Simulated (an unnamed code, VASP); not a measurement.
## NaH: VASP beside the unnamed code

One calculation is typed for both programs; each brings its own data sets and cutoff. How far apart do they land? The cell comes out of the VASP series on this material, whose earlier steps may have relaxed, scaled or displaced it; both programs get it as it stands.

Main program and level: unnamed code; plane waves, with VASP 6.6.1 beside it; relaxation of cell and atoms at r2SCAN with rVV10 and relaxation of cell and atoms at RPBE.

**1. Starting point**

The structure is cubic, space group Fm-3m (No. 225). The conventional cell has a = 4.766 Å, b = 4.766 Å, c = 4.766 Å, α = 90.00°, β = 90.00°, γ = 90.00°. Na has 6 H at 2.38 Å nearest. Nearest to H lie 6 Na at 2.38 Å. Farther neighbours are not listed.

**2. The unnamed code: relaxation of cell and atoms, r2SCAN with rVV10**

The unnamed code runs on its default PAW (the set named soft_2) files.

The relaxed volume is the usual yardstick between codes: its relative difference is about their pressure difference at one cell divided by the bulk modulus.

File input.yaml:

```yaml
crystal:
  lattice:
    - [0.0, 2.3828734615, 2.3828734615]
    - [2.3828734615, 0.0, 2.3828734615]
    - [2.3828734615, 2.3828734615, 0.0]
  atoms:
    - { symbol: Na, position: [0.0, 0.0, 0.0] }
    - { symbol: H, position: [0.5, 0.5, 0.5] }
hamiltonian:
  xc: r2scan
  pseudopotentials: { kind: paw }
  dispersion: rvv10
kpoints:
  mp_grid: { grid: [8, 8, 8] }
scf:
  occupations: { method: gaussian, width: 0.03 }
relax:
  f_tol: 0.01
  max_steps: 60
  cell: { stress_tol: 0.05 }
output:
  forces: true
  stress: true
  write_density: true
  write_potential: true
  elf: true
  volumetric_format: npy
```

Run with:

```console
dft run input.yaml --threads 4 --pin off --max-ram 9216MiB --backend cpu --events-out ev --progress --plain --runs-dir out
```

Numbers of over 12 decimals in the logs are rounded to 6 here.

Output:

```text
Engine: dft, aarch64-unknown-linux-gnu
Pseudopotentials: kind: paw
Pseudopotential: Na, paw, valence charge 9, recommended cutoff 500 eV (meta_gga), Na.paw
Pseudopotential: H, paw, valence charge 1, recommended cutoff 500 eV (meta_gga), H.paw
Functional definition: r2SCAN+rVV10
  parameter k0 = 0.174
  parameter k1 = 0.065
  parameter a1 = 4.9479
  exchange = r2scan_x(k0 = k0, k1 = k1, a1 = a1)
  correlation = r2scan_c + rvv10(11.95, 0.0093)
Crystal: 2 atoms, lattice volume = 27.060 Å³
Basis set: ecut = 500 eV, 701 PW (Γ), exchange–correlation on 120×120×120 points (64 copies of the dense FFT grid, shifted against one another)
Bands: 9, of which v1, the nominal top of the filled ones, is band 5 counted from 1 (4 counted from 0)
Symmetry: 48 space group operations
Space group: Fm-3m (ITA 225), of the structure as read, at distance tolerance 3.0e-5 Å
k-points: 29 of 512
Non-local potential: Na, projectors of the file, l = 0: 3, l = 1: 2, l = 2: 1
Non-local potential: H, projectors of the file, l = 0: 2, l = 1: 1
PAW form: soft (Blöchl's): semilocal exchange-correlation on the pseudo side does not see the compensation charge
rVV10 density: all electrons in the spheres
PAW frozen core: Na, regenerated for the run's functional (the file was generated under x = pbe(κ = 0.804, μ = 0.219515), c = pbe(β = 0.066725))
PAW one-centre angular grid: Na, 302 points (default); XC on 339 of its mesh's 2595 points in the sphere
PAW one-centre angular grid: H, 302 points (default); XC on 160 Gauss nodes
Initial density: superposition of atomic densities (neutral atoms: chi_scale 0, normalization atom), corrected by the library's trained network
Initial wavefunctions: pseudopotential atomic-orbital guess
Functional: x = r2scan, c = r2scan + rvv10(b = 11.95, C = 0.0093); τ floored in thin density (d = 2e-4 eV/Å³)
SCF iter   1: F=—  HF=-1504.681859 eV  |F-HF|=—  |Δ(HF+E_count)|=         —  Δρ=7.47e-3  dr2=6.61e-3  dr2_τ=8.44e-4  ethr=1.77e-3  ⟨swp⟩=5.9  Hψ=1752  notcnv=0
preconditioner: auto → none  [insulator: Δε(μ)=4.314 eV  Ē_g=12.097 eV  σ=0.030 eV  W_gap=1.00  n_scr=8 (ndim 8)  ℏωp=10.1 eV  f_vac=0.000  D(μ)=0.00/eV (n_scr^D=0)  ε∞_Penn≈1.7]
SCF iter   2: F=—  HF=-1504.682675 eV  |F-HF|=—  |Δ(HF+E_count)|=   8.16e-4  Δρ=1.63e-3  dr2=4.53e-4  dr2_τ=1.80e-4  ethr=6.61e-5  ⟨swp⟩=2.1  Hψ=756  notcnv=0
SCF iter   3: F=—  HF=-1504.683022 eV  |F-HF|=—  |Δ(HF+E_count)|=   3.47e-4  Δρ=4.44e-4  dr2=2.00e-5  dr2_τ=7.90e-6  ethr=4.53e-6  ⟨swp⟩=2.9  Hψ=518  notcnv=0
SCF iter   4: F=—  HF=-1504.683087 eV  |F-HF|=—  |Δ(HF+E_count)|=   6.53e-5  Δρ=1.28e-4  dr2=1.18e-6  dr2_τ=5.34e-7  ethr=2.00e-7  ⟨swp⟩=2.0  Hψ=406  notcnv=0
iter 5 did not close the SCF: its close was put off for the readings that it lacked (scf_convergence_deferred on its scf_iter line)
SCF iter   5: F=-1504.683091 eV  HF=-1504.683091 eV  |F-HF|=2.37e-9  |Δ(HF+E_count)|=   4.17e-6  Δρ=7.99e-6  dr2=7.97e-9  dr2_τ=9.17e-10  ethr=1.18e-8  ⟨swp⟩=2.0  Hψ=406  notcnv=0
SCF iter   6: F=-1504.683091 eV  HF=-1504.683091 eV  |F-HF|=7.21e-11  |Δ(HF+E_count)|=  7.23e-11  Δρ=6.35e-7  dr2=4.58e-11  dr2_τ=1.23e-11  ethr=7.97e-11  ⟨swp⟩=4.0  Hψ=1105  notcnv=0
SCF 1 converged in 6 iterations: F = -1504.683091 eV  dr2 = 4.58e-11
  greatest PAW one-centre occupation: 1.000 electrons in one spin orbital (limit 2), on the Na atom at site 0 (counted from 0), in its partial waves of l = 0
relax step   1: F+E_penalty+E_count = -1504.68309130 eV  Δ(F+E_penalty+E_count) = +0.000e0 eV  max|allowed force component| = 5.300e-31 eV/Å  Δτ_max = 0.0000 Å  P = +0.187 GPa  Ω = 27.060 Å³  (6 SCF iters, dr2 threshold 1.00e-7 eV, accepted)
[...]
relax step   2: F+E_penalty+E_count = -1504.68317413 eV  Δ(F+E_penalty+E_count) = -8.282e-5 eV  max|allowed force component| = 1.731e-31 eV/Å  Δτ_max = 0.0000 Å  P = +0.014 GPa  Ω = 27.243 Å³  energy of the carried Pulay correction = -3.142e-5 eV  (4 SCF iters, dr2 threshold 8.72e-8 eV, accepted)
[...]
relax step   3: F+E_penalty+E_count = -1504.68320923 eV  Δ(F+E_penalty+E_count) = -3.510e-5 eV  max|allowed force component| = 4.211e-31 eV/Å  Δτ_max = 0.0000 Å  P = +0.016 GPa  Ω = 27.243 Å³  stress off target by 1.56e-2 GPa  SCF on the basis re-selected at this cell (its energy is not comparable with the rows above)  (4 SCF iters)
basis re-selected at this cell: Δ(F+E_penalty+E_count) = -3.510e-5 eV, ΔP = +0.001 GPa vs the last step (what re-selecting the basis moved, of the pressure what is left beyond the Pulay correction that the steps carried, after the strain that the cell walked since its last selection, with what the two solves' SCF thresholds leave and, on support functions, any second-order correction that the steps lacked; it is no m [...]
SCF converged after 4 iterations
Free energy (F): -1504.683209 eV
Harris-Foulkes:  -1504.683209 eV  (|F-HF|=7.73e-12)
Internal energy: -1504.683209 eV  (E = F + TS)
E sigma→0 (E₀):  -1504.683209 eV
Fermi energy:    2.866082 eV
--- Per-component energies (eV) ---
  E_band       = -236.626936
  E_kinetic    = 134.475291
  E_local      = -1320.140952  (includes V_loc(G=0)·N_el)
  E_nonlocal   = 117.380952
  E_hartree    = 473.639779
  E_xc         = -45.579808
  E_vxc        = -67.536733  (∫ρ·V_xc dr)
  E_paw        = -268.160958  (= ΣΔE_a)
  E_vpaw       = -53.385597  (= ΣTr[D̂ρ^β])
  E_aug_tail   = -0.000265  (compensation charges beyond the density's cutoff)
  E_vtau       = 5.300830  (kinetic-family band-sum trace: ∫τ·v_τ [+ j·A + Jᵃ·Aᵃ] dr)
  E_ewald      = -596.270980
  E_core_change = -0.026267  (= ΣΔE_core)
  E_smearing   = -0.000000  (= −TS)
  E_closure    = -0.000000  (closes the sum)
  Σ components = -1504.683209   (vs F -1504.683209, Δ=0.00e0)
--- Forces (eV/Å), atoms counted from 1 ---
  atom   1  Na    -0.00000000     0.00000000     0.00000000
  atom   2  H      0.00000000    -0.00000000     0.00000000
  max |Σ_I F_I| component: 7.35e-31 eV/Å
--- Stress (GPa, compression-positive) ---
        0.015632       0.000000       0.000000
        0.000000       0.015632       0.000000
       -0.000000       0.000000       0.015632
  P = ⅓ Tr σ = 0.0156 GPa (0.156 kbar)
--- Band table (eV; the first three rows and the last of 29) ---
  k-point 0: bands = ["-51.6565", "-22.0315", "-22.0315", "-22.0315", "-3.0204", "12.3963", "17.4806", "17.4806", "17.4806"]
  k-point 1: bands = ["-51.6554", "-22.0466", "-22.0332", "-22.0332", "-2.7414", "11.3315", "14.7676", "16.5659", "16.5659"]
  k-point 2: bands = ["-51.6529", "-22.0828", "-22.0373", "-22.0373", "-1.9515", "8.7168", "13.3281", "15.6749", "15.6749"]
  k-point 28: bands = ["-51.6470", "-22.0931", "-22.0931", "-22.0680", "0.6785", "7.3446", "7.3446", "10.0612", "18.7161"]
--- Relaxed structure (2 steps of the walk, 2 accepted, 1 SCFs on fresh bases) ---
  F+E_penalty+E_count = -1504.68320923 eV   max|allowed force component| = 4.211e-31 eV/Å   (the final SCF, on the basis selected at the relaxed cell)
  cell:  # Å, volume = 27.2431 Å³
    - [0, 2.388228, 2.388228]
    - [2.388228, 0, 2.388228]
    - [2.388228, 2.388228, 0]
  atoms:
    - { symbol: Na, position: [0, 0, 0] }
    - { symbol: H, position: [0.5, 0.5, 0.5] }
```

Elapsed: 2.7 s, on 4 threads of Arm Neoverse V1, shared host; peak memory 0.41 GiB; 9.3 s of CPU time.

(Part 1 of 3 ends here.)

[Lines on the potential files, build, host, timing and source positions are cut from VASP's logs without a mark.]

[Logs are printed without paths, hosts, clocks, repeated set-up lines and the standing remarks that a program may print on its own settings, such as how far it seeks lower states.]

[Hosts, paths, dates, database ids (printed as entryN), source tags and the programs' standing remarks are cut or masked in the printed files.]
